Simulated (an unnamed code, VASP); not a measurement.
# ScF3 in two plane-wave programs

One calculation is typed for both programs; each brings its own data sets and cutoff. How far apart do they land? The cell is taken from a series of VASP runs on this material, whose earlier steps may have relaxed, scaled or displaced it; both programs get it as it stands.

Calculated with the unnamed code; plane waves, with VASP 6.6.1 beside it; relaxation of cell and atoms at PBE and relaxation of cell and atoms at r2SCAN with rVV10.

**1. Set-up**

It takes space group Pm-3m (No. 221, cubic). The conventional cell has a = 4.052 Å, b = 4.052 Å, c = 4.052 Å, α = 90.00°, β = 90.00°, γ = 90.00°. Nearest to Sc lie 6 F at 2.03 Å. F has 2 Sc at 2.03 Å nearest. Farther neighbours and most contacts between anions are not listed.

As a file:

```
Sc F
1.0
     4.05218    0.00000    0.00000
     0.00000    4.05218    0.00000
     0.00000    0.00000    4.05218
Sc F
1 3
Cartesian
  0.0000 0.0000 0.0000
  0.0000 0.0000 2.0261
  0.0000 2.0261 0.0000
  2.0261 0.0000 0.0000
```

**2. VASP: relaxation of cell and atoms, PBE**

The relaxed volume is the usual yardstick between codes: its relative difference is about their pressure difference at one cell divided by the bulk modulus.

Lines of VASP's logs that name or quote its potential files are left out.

INCAR

```
SYSTEM = ScF3
PREC = Accurate
ENCUT = 520
EDIFF = 1E-06
NELM = 100
ISMEAR = 0
SIGMA = 0.03
LREAL = .FALSE.
ALGO = Normal
GGA = PE
NBANDS = 22
LORBIT = 11
LWAVE = .FALSE.
LCHARG = .FALSE.
KPAR = 4
IBRION = 2
NSW = 50
ISIF = 3
EDIFFG = -0.004
```

POSCAR

```
ScF3
1.0
    4.0521798115      0.0000000000      0.0000000000
    0.0000000000      4.0521798115      0.0000000000
    0.0000000000      0.0000000000      4.0521798115
Sc F
1 3
Direct
    0.0000000000      0.0000000000      0.0000000000
    0.0000000000      0.0000000000      0.5000000000
    0.0000000000      0.5000000000      0.0000000000
    0.5000000000      0.0000000000      0.0000000000
```

KPOINTS

```
Automatic mesh
0
Gamma
6 6 6
0 0 0
```

Potentials, in the order of the species: Sc_sv and F (PBE family, release 64).

Command:

```console
$ mpirun -np 4 vasp_std
```

Numbers of over 12 decimals in the logs are rounded to 6 here.

The log of the run:

```text
[banner, memory and clock lines left out]
running    4 mpi-ranks, on    1 nodes
 distrk:  each k-point on    1 cores,    4 groups
 distr:  one band on    1 cores,    1 groups

 POSCAR found type information on POSCAR ScF
 POSCAR found :  2 types and       4 ions
 LDA part: xc-table for (Slater+PW92), standard interpolation
 POSCAR, INCAR and KPOINTS ok, starting setup
 FFT: planning ... GRIDC
 FFT: planning ... GRID_SOFT
 FFT: planning ... GRID
 WAVECAR not read
 entering main loop
       N       E                     dE             d eps       ncg     rms          rms(c)
DAV:   1     0.426398624967E+03    0.42640E+03   -0.15562E+04   880   0.148E+03
DAV:   2     0.119290489428E+02   -0.41447E+03   -0.40000E+03  1146   0.457E+02
DAV:   3    -0.309329896240E+02   -0.42862E+02   -0.42074E+02  1228   0.166E+02
DAV:   4    -0.322890030254E+02   -0.13560E+01   -0.13541E+01  1132   0.273E+01
DAV:   5    -0.323153998126E+02   -0.26397E-01   -0.26393E-01  1144   0.394E+00    0.157E+01
DAV:   6    -0.275825237697E+02    0.47329E+01   -0.16109E+01  1372   0.511E+01    0.661E+00
DAV:   7    -0.275777960228E+02    0.47277E-02   -0.12855E+00  1206   0.813E+00    0.395E+00
DAV:   8    -0.275602407509E+02    0.17555E-01   -0.42985E-01  1236   0.614E+00    0.110E+00
DAV:   9    -0.275430697395E+02    0.17171E-01   -0.55356E-02  1248   0.186E+00    0.285E-01
DAV:  10    -0.275442172508E+02   -0.11475E-02   -0.55380E-03  1056   0.130E+00    0.238E-01
DAV:  11    -0.275435175564E+02    0.69969E-03   -0.74317E-03  1282   0.114E+00    0.128E-01
DAV:  12    -0.275432571855E+02    0.26037E-03   -0.84178E-04  1182   0.484E-01    0.207E-02
DAV:  13    -0.275432591969E+02   -0.20114E-05   -0.55650E-05   950   0.639E-02    0.137E-02
DAV:  14    -0.275432562575E+02    0.29395E-05   -0.67117E-06  1264   0.449E-02    0.277E-03
DAV:  15    -0.275432563534E+02   -0.95970E-07   -0.10524E-06   566   0.899E-03
   1 F= -.27543256E+02 E0= -.27543256E+02  d E =-.275433E+02
 curvature:   0.00 expect dE= 0.000E+00 dE for cont linesearch  0.000E+00
 trial: gam= 0.00000 g(F)=  0.000E+00 g(S)=  0.889E-02 ort = 0.000E+00 (trialstep = 0.100E+01)
 search vector abs. value=  0.889E-02
 bond charge predicted
       N       E                     dE             d eps       ncg     rms          rms(c)
DAV:   1    -0.276413113681E+02   -0.98055E-01   -0.23175E+00  1048   0.152E+01    0.261E+00
DAV:   2    -0.275559032161E+02    0.85408E-01   -0.35842E-01   952   0.445E+00    0.740E-01
DAV:   3    -0.275473088251E+02    0.85944E-02   -0.14205E-02  1116   0.222E+00    0.277E-01
DAV:   4    -0.275459346099E+02    0.13742E-02   -0.33770E-03  1220   0.708E-01    0.101E-01
DAV:   5    -0.275458528927E+02    0.81717E-04   -0.33298E-04   936   0.174E-01    0.182E-02
DAV:   6    -0.275458492700E+02    0.36227E-05   -0.30898E-05  1182   0.688E-02    0.470E-03
DAV:   7    -0.275458487461E+02    0.52392E-06   -0.11965E-06   632   0.141E-02
   2 F= -.27545849E+02 E0= -.27545849E+02  d E =-.259239E-02
 trial-energy change:   -0.002592  1 .order   -0.002700   -0.008894    0.003494
 step:   0.7072(harm=  0.7179)  dis= 0.00000  next Energy=   -27.546363 (dE=-0.311E-02)
 bond charge predicted
       N       E                     dE             d eps       ncg     rms          rms(c)
DAV:   1    -0.275546000237E+02   -0.87508E-02   -0.19866E-01  1048   0.444E+00    0.771E-01
DAV:   2    -0.275472257229E+02    0.73743E-02   -0.31380E-02   970   0.131E+00    0.217E-01
DAV:   3    -0.275464956416E+02    0.73008E-03   -0.12415E-03  1116   0.666E-01    0.806E-02
DAV:   4    -0.275463823056E+02    0.11334E-03   -0.27193E-04  1240   0.210E-01    0.323E-02
DAV:   5    -0.275463822153E+02    0.90296E-07   -0.34408E-05   944   0.533E-02    0.706E-03
DAV:   6    -0.275463823986E+02   -0.18329E-06   -0.41437E-06   984   0.236E-02
   3 F= -.27546382E+02 E0= -.27546382E+02  d E =-.312605E-02
 curvature:  -0.36 expect dE=-0.212E-06 dE for cont linesearch -0.212E-06
 trial: gam= 0.00000 g(F)=  0.127E-67 g(S)=  0.591E-06 ort =-0.725E-04 (trialstep = 0.941E+00)
 search vector abs. value=  0.591E-06
 reached required accuracy - stopping structural energy minimisation
```

OUTCAR, selected parts (step 2):

```text
ion  position               nearest neighbor table
   1  0.000  0.000  0.000-   2 2.03   3 2.03   4 2.03   2 2.03   3 2.03   4 2.03
   2  0.000  0.000  0.500-   1 2.03   1 2.03
   3  0.000  0.500  0.000-   1 2.03   1 2.03
   4  0.500  0.000  0.000-   1 2.03   1 2.03

  LATTYP: Found a simple cubic cell.
 ALAT       =     4.0521798115

 Subroutine GETGRP returns: Found 48 space group operations
 (whereof 48 operations were pure point group operations)

The static configuration has the point symmetry O_h .

 Found     20 irreducible k-points:

   k-points           NKPTS =     20   k-points in BZ     NKDIM =     20   number of bands    NBANDS=     22

   dimension x,y,z NGX =    30 NGY =   30 NGZ =   30
   dimension x,y,z NGXF=    60 NGYF=   60 NGZF=   60

   ENCUT  =  520.0 eV  38.22 Ry    6.18 a.u.   7.53  7.53  7.53*2*pi/ulx,y,z

   NELECT =      32.0000    total number of electrons

 k-points in reciprocal lattice and weights: Automatic mesh
   0.00000000  0.00000000  0.00000000       0.005
   0.16666667  0.00000000  0.00000000       0.028
   0.33333333  0.00000000  0.00000000       0.028
   0.50000000  0.00000000  0.00000000       0.014
   0.16666667  0.16666667  0.00000000       0.056
   0.33333333  0.16666667  0.00000000       0.111
   0.50000000  0.16666667  0.00000000       0.056
   0.33333333  0.33333333  0.00000000       0.056
   0.50000000  0.33333333  0.00000000       0.056
[...]
0.50000000  0.50000000  0.33333333       0.028
   0.50000000  0.50000000  0.50000000       0.005

 average (electrostatic) potential at core
       1 -51.5809       2 -79.7771       3 -79.7771       4 -79.7771

 E-fermi :  -3.4104

 k-point     1 :       0.0000    0.0000    0.0000
  band No.  band energies     occupation
    ...
     12      -4.2159      2.00000
     13      -4.2159      2.00000
     14      -4.1932      2.00000
     15      -4.1932      2.00000
     16      -4.1932      2.00000
     17       2.4103      0.00000
     18       2.4103      0.00000
     19       2.4103      0.00000
     20       3.8841      0.00000
     21       3.8841      0.00000
    ...

 k-point     2 :       0.1667    0.0000    0.0000
  band No.  band energies     occupation
    ...
     12      -4.3303      2.00000
     13      -4.3303      2.00000
     14      -4.2436      2.00000
     15      -4.1995      2.00000
     16      -4.1995      2.00000
     17       2.4187      0.00000
     18       2.6120      0.00000
     19       2.6120      0.00000
     20       3.8903      0.00000
     21       4.2284      0.00000
    ...

 k-point     3 :       0.3333    0.0000    0.0000
  band No.  band energies     occupation
    ...
     12      -4.5883      2.00000
     13      -4.5883      2.00000
     14      -4.2983      2.00000
     15      -4.1956      2.00000
     16      -4.1956      2.00000
     17       2.4356      0.00000
     18       3.0124      0.00000
     19       3.0124      0.00000
     20       3.9024      0.00000
     21       4.7941      0.00000
    ...

  Total       -0.0040417     -0.0040417     -0.0040417     -0.0000000      0.0000000     -0.0000000
  in kB       -0.0960964     -0.0960964     -0.0960964     -0.0000000      0.0000000     -0.0000000
  external PRESSURE =      -0.0960964 kB  Pullay stress =       0.0000000 kB

  energy-cutoff  :      520.00
  volume of cell :       67.39
      direct lattice vectors                 reciprocal lattice vectors
     4.069314586  0.000000000  0.000000000     0.245741630  0.000000000 -0.000000000
    -0.000000000  4.069314586  0.000000000     0.000000000  0.245741630 -0.000000000
     0.000000000  0.000000000  4.069314586    -0.000000000 -0.000000000  0.245741630

 POSITION                                       TOTAL-FORCE (eV/Angst)
 -----------------------------------------------------------------------------------
      0.00000      0.00000      0.00000         0.000000     -0.000000      0.000000
      0.00000      0.00000      2.03466         0.000000      0.000000      0.000000
     -0.00000      2.03466      0.00000        -0.000000     -0.000000      0.000000
      2.03466      0.00000      0.00000         0.000000     -0.000000      0.000000
 -----------------------------------------------------------------------------------
    total drift:                               -0.000000      0.000000      0.000000

  FREE ENERGIE OF THE ION-ELECTRON SYSTEM (eV)
  ---------------------------------------------------
  free  energy   TOTEN  =       -27.5463823986 eV

  energy  without entropy=      -27.5463823986  energy(sigma->0) =      -27.54638240

 reached required accuracy - stopping structural energy minimisation

 total charge
# of ion       s       p       d       tot
------------------------------------------
    1        2.183   6.237   0.902   9.321
    2        1.737   4.386   0.000   6.123
    3        1.737   4.386   0.000   6.123
    4        1.737   4.386   0.000   6.123
--------------------------------------------------
tot          7.394  19.393   0.902  27.689

[... 3 further parts left out ...]
```

CONTCAR:

```
ScF3
   1.00000000000000
     4.0693145863551416    0.0000000000000000    0.0000000000000000
    -0.0000000000000000    4.0693145863551416    0.0000000000000000
     0.0000000000000000    0.0000000000000000    4.0693145863551416
  Sc              F
     1     3
Direct
     0.0000000000000000    0.0000000000000000    0.0000000000000000
     0.0000000000000000    0.0000000000000000    0.5000000000000000
     0.0000000000000000    0.5000000000000000    0.0000000000000000
     0.5000000000000000    0.0000000000000000    0.0000000000000000
```

**3. The unnamed code: relaxation of cell and atoms, PBE**

The unnamed code runs on its default PAW (the set named soft_2) files.

The same cell, functional, mesh and smearing now go to the unnamed code, which takes its cutoff from its data sets.

input.yaml

```yaml
crystal:
  lattice:
    - [4.0521798115, 0.0, 0.0]
    - [0.0, 4.0521798115, 0.0]
    - [0.0, 0.0, 4.0521798115]
  atoms:
    - { symbol: Sc, position: [0.0, 0.0, 0.0] }
    - { symbol: F, position: [0.0, 0.0, 0.5] }
    - { symbol: F, position: [0.0, 0.5, 0.0] }
    - { symbol: F, position: [0.5, 0.0, 0.0] }
hamiltonian:
  xc: pbe
  pseudopotentials: { kind: paw }
kpoints:
  mp_grid: { grid: [6, 6, 6] }
scf:
  occupations: { method: gaussian, width: 0.03 }
relax:
  f_tol: 0.01
  max_steps: 60
  cell: { stress_tol: 0.05 }
output:
  forces: true
  stress: true
```

Command:

```console
$ dft run input.yaml --threads 4 --pin off --max-ram 9216MiB --backend cpu --events-out ev --progress --plain --runs-dir out
```

The log of the run:

```text
Engine: dft, x86_64-unknown-linux-gnu
Pseudopotentials: kind: paw
Pseudopotential: Sc, paw, valence charge 11, recommended cutoff 420 eV (normal), Sc.paw
Pseudopotential: F, paw, valence charge 7, recommended cutoff 420 eV (normal), F.paw
Functional definition: PBE
  parameter kappa = 0.804
  parameter beta = 0.066725
  exchange = pbe_x(kappa = kappa, mu = beta*pi^2/3)
  correlation = pbe_c(beta = beta)
Crystal: 4 atoms, lattice volume = 66.537 Å³
Basis set: ecut = 420 eV, 1309 PW (Γ), exchange–correlation on 60×60×60 points (8 copies of the dense FFT grid, shifted against one another)
Bands: 20, of which v1, the nominal top of the filled ones, is band 16 counted from 1 (15 counted from 0)
Symmetry: 48 space group operations
Space group: Pm-3m (ITA 221), of the structure as read, at distance tolerance 4.1e-5 Å
k-points: 20 of 216
Non-local potential: Sc, projectors of the file, l = 0: 3, l = 1: 2, l = 2: 3, l = 3: 1
Non-local potential: F, projectors of the file, l = 0: 2, l = 1: 2, l = 2: 1
PAW form: soft (Blöchl's): semilocal exchange-correlation on the pseudo side does not see the compensation charge
PAW one-centre angular grid: Sc, 590 points (default); XC on 64 Gauss nodes
PAW one-centre angular grid: F, 110 points (default); XC on 64 Gauss nodes
Initial density: superposition of atomic densities (neutral atoms: chi_scale 0, normalization atom), corrected by the library's trained network
Initial wavefunctions: pseudopotential atomic-orbital guess
Functional: x = pbe(κ = 0.804, μ = 0.219515), c = pbe(β = 0.066725)
SCF iter   1: F=—  HF=-4568.460413 eV  |F-HF|=—  |Δ(HF+E_count)|=         —  Δρ=4.87e-4  dr2=4.06e-5  ethr=1.77e-3  ⟨swp⟩=5.8  Hψ=1742  notcnv=0
preconditioner: auto → Resta (q_TF=auto, 2.415 Å⁻¹)  ε∞=3.1  [insulator: Δε(μ)=6.188 eV  Ē_g=17.041 eV  σ=0.030 eV  W_gap=1.00  n_scr=18 (ndim 8)  ℏωp=24.9 eV  f_vac=0.296  D(μ)=0.00/eV (n_scr^D=0)  ε∞_Penn≈3.1]
SCF iter   2: F=—  HF=-4568.461913 eV  |F-HF|=—  |Δ(HF+E_count)|=   1.50e-3  Δρ=2.94e-4  dr2=1.88e-5  ethr=1.27e-7  ⟨swp⟩=2.4  Hψ=937  notcnv=0
SCF iter   3: F=—  HF=-4568.462013 eV  |F-HF|=—  |Δ(HF+E_count)|=   1.00e-4  Δρ=1.08e-4  dr2=6.45e-6  ethr=5.87e-8  ⟨swp⟩=2.1  Hψ=597  notcnv=0
SCF iter   4: F=—  HF=-4568.462022 eV  |F-HF|=—  |Δ(HF+E_count)|=   8.44e-6  Δρ=3.94e-5  dr2=4.12e-7  ethr=2.02e-8  ⟨swp⟩=2.0  Hψ=589  notcnv=0
iter 5 did not close the SCF: its close was put off for the readings that it lacked (scf_convergence_deferred on its scf_iter line)
SCF iter   5: F=-4568.462022 eV  HF=-4568.462022 eV  |F-HF|=2.24e-8  |Δ(HF+E_count)|=   5.09e-7  Δρ=1.18e-5  dr2=6.06e-8  ethr=1.29e-9  ⟨swp⟩=2.7  Hψ=731  notcnv=0
SCF iter   6: F=-4568.462022 eV  HF=-4568.462022 eV  |F-HF|=4.18e-9  |Δ(HF+E_count)|=   2.92e-9  Δρ=1.47e-6  dr2=1.53e-9  ethr=1.89e-10  ⟨swp⟩=2.0  Hψ=1324  notcnv=0
SCF 1 converged in 6 iterations: F = -4568.462022 eV  dr2 = 1.53e-9
  greatest PAW one-centre occupation: 0.998 electrons in one spin orbital (limit 2), on the Sc atom at site 0 (counted from 0), in its partial waves of l = 0
relax step   1: F+E_penalty+E_count = -4568.46202216 eV  Δ(F+E_penalty+E_count) = +0.000e0 eV  max|allowed force component| = 7.264e-29 eV/Å  Δτ_max = 0.0000 Å  P = +0.733 GPa  Ω = 66.537 Å³  (6 SCF iters, dr2 threshold 1.00e-7 eV, accepted)
[...]
relax step   2: F+E_penalty+E_count = -4568.46192124 eV  Δ(F+E_penalty+E_count) = +1.009e-4 eV  max|allowed force component| = 2.724e-30 eV/Å  Δτ_max = 0.0000 Å  P = +0.204 GPa  Ω = 66.894 Å³  energy of the carried Pulay correction = -1.142e-3 eV  (5 SCF iters, dr2 threshold 4.00e-7 eV, accepted)
[...]
relax step   3: F+E_penalty+E_count = -4568.46156878 eV  Δ(F+E_penalty+E_count) = +3.525e-4 eV  max|allowed force component| = 2.613e-30 eV/Å  Δτ_max = 0.0000 Å  P = +0.002 GPa  Ω = 67.032 Å³  energy of the carried Pulay correction = -1.582e-3 eV  (4 SCF iters, dr2 threshold 1.04e-7 eV, accepted)
[...]
relax step   4: F+E_penalty+E_count = -4568.46303673 eV  Δ(F+E_penalty+E_count) = -1.468e-3 eV  max|allowed force component| = 6.009e-30 eV/Å  Δτ_max = 0.0000 Å  P = +0.056 GPa  Ω = 67.032 Å³  stress off target by 5.56e-2 GPa  SCF on the basis re-selected at this cell (its energy is not comparable with the rows above)  (6 SCF iters)
[...]
relax step   5: F+E_penalty+E_count = -4568.46292008 eV  Δ(F+E_penalty+E_count) = +1.166e-4 eV  max|allowed force component| = 1.536e-30 eV/Å  Δτ_max = 0.0000 Å  P = +0.003 GPa  Ω = 67.071 Å³  energy of the carried Pulay correction = -1.236e-4 eV  (5 SCF iters, dr2 threshold 7.73e-9 eV, accepted)
[...]
relax step   6: F+E_penalty+E_count = -4568.46307151 eV  Δ(F+E_penalty+E_count) = -1.514e-4 eV  max|allowed force component| = 4.469e-30 eV/Å  Δτ_max = 0.0000 Å  P = +0.005 GPa  Ω = 67.071 Å³  stress off target by 4.88e-3 GPa  SCF on the basis re-selected at this cell (its energy is not comparable with the rows above)  (6 SCF iters)
basis re-selected at this cell: Δ(F+E_penalty+E_count) = -1.514e-4 eV, ΔP = +0.002 GPa vs the last step (what re-selecting the basis moved, of the pressure what is left beyond the Pulay correction that the steps carried, after the strain that the cell walked since its last selection, with what the two solves' SCF thresholds leave and, on support functions, any second-order correction that the steps lacked; it is no m [...]
SCF converged after 6 iterations
Free energy (F): -4568.463072 eV
Harris-Foulkes:  -4568.463072 eV  (|F-HF|=3.64e-12)
Internal energy: -4568.463072 eV  (E = F + TS)
E sigma→0 (E₀):  -4568.463072 eV
Fermi energy:    2.567214 eV
--- Per-component energies (eV) ---
  E_band       = -399.204876
  E_kinetic    = 880.779990
  E_local      = -3404.563972  (includes V_loc(G=0)·N_el)
  E_nonlocal   = 296.667005
  E_hartree    = 1288.100097
  E_xc         = -344.902144
  E_vxc        = -437.388434  (∫ρ·V_xc dr)
  E_paw        = -1555.062130  (= ΣΔE_a)
  E_vpaw       = -310.906078  (= ΣTr[D̂ρ^β])
  E_aug_tail   = 0.006347  (compensation charges beyond the density's cutoff)
  E_ewald      = -1729.488264
  E_smearing   = -0.000000  (= −TS)
  E_closure    = 0.000000  (closes the sum)
  Σ components = -4568.463072   (vs F -4568.463072, Δ=0.00e0)
--- Forces (eV/Å), atoms counted from 1 ---
  atom   1  Sc    -0.00000000    -0.00000000    -0.00000000
  atom   2  F     -0.00000000     0.00000000    -0.00000000
  atom   3  F      0.00000000    -0.00000000    -0.00000000
  atom   4  F      0.00000000     0.00000000     0.00000000
  max |Σ_I F_I| component: 3.16e-30 eV/Å
--- Stress (GPa, compression-positive) ---
        0.004881       0.000000      -0.000000
        0.000000       0.004881      -0.000000
       -0.000000      -0.000000       0.004881
  P = ⅓ Tr σ = 0.0049 GPa (0.049 kbar)
--- Relaxed structure (4 steps of the walk, 4 accepted, 2 SCFs on fresh bases) ---
  F+E_penalty+E_count = -4568.46307151 eV   max|allowed force component| = 4.469e-30 eV/Å   (the final SCF, on the basis selected at the relaxed cell)
  cell:  # Å, volume = 67.0706 Å³
    - [4.062975, 0, 0]
    - [0, 4.062975, 0.0]
    - [0, 0.0, 4.062975]
  atoms:
    - { symbol: Sc, position: [0, 0, 0] }
    - { symbol: F, position: [0, 0, 0.5] }
    - { symbol: F, position: [0, 0.5, 0] }
    - { symbol: F, position: [0.5, 0, 0] }
```

Elapsed: 2.5 s, on 4 threads of AMD EPYC 7R32 (Zen 2), shared host; peak memory 0.4 GiB; 7.8 s of CPU time.

**4. Comparison**

Known differences besides the potentials themselves: both relaxations stop at a tolerance, which leaves soft axes loose, and VASP keeps its plane-wave basis; the cutoff is 420 eV in the unnamed code and 520 eV in VASP; VASP leaves aspherical gradient terms in its spheres out (LASPH is not set), the unnamed code keeps them; the unnamed code adds a Pulay correction to the stress that steers its cell, VASP none. Total energies have different zeros and are not compared.

Compared:

```tsv
quantity	unnamed code	VASP	difference
volume (Å³)	67.07	67.39	-0.47 %
edge a after relaxation, in the typed setting (Å)	4.063	4.069	-0.15 %
```

The walks stopped with 0.00 GPa left in the unnamed code and -0.01 GPa in VASP; each walk ends within a tolerance, so the volume difference is uncertain by about these residues over the bulk modulus, most in soft cells.

(Continued in part 2 of 2.)

[Lines on the potential files, build, host, timing and source positions are cut from VASP's logs without a mark.]

[Logs are printed without paths, hosts, clocks, repeated set-up lines and the standing remarks that a program may print on its own settings, such as how far it seeks lower states.]

[Hosts, paths, dates, database ids (printed as entryN), source tags and the programs' standing remarks are cut or masked in the printed files.]
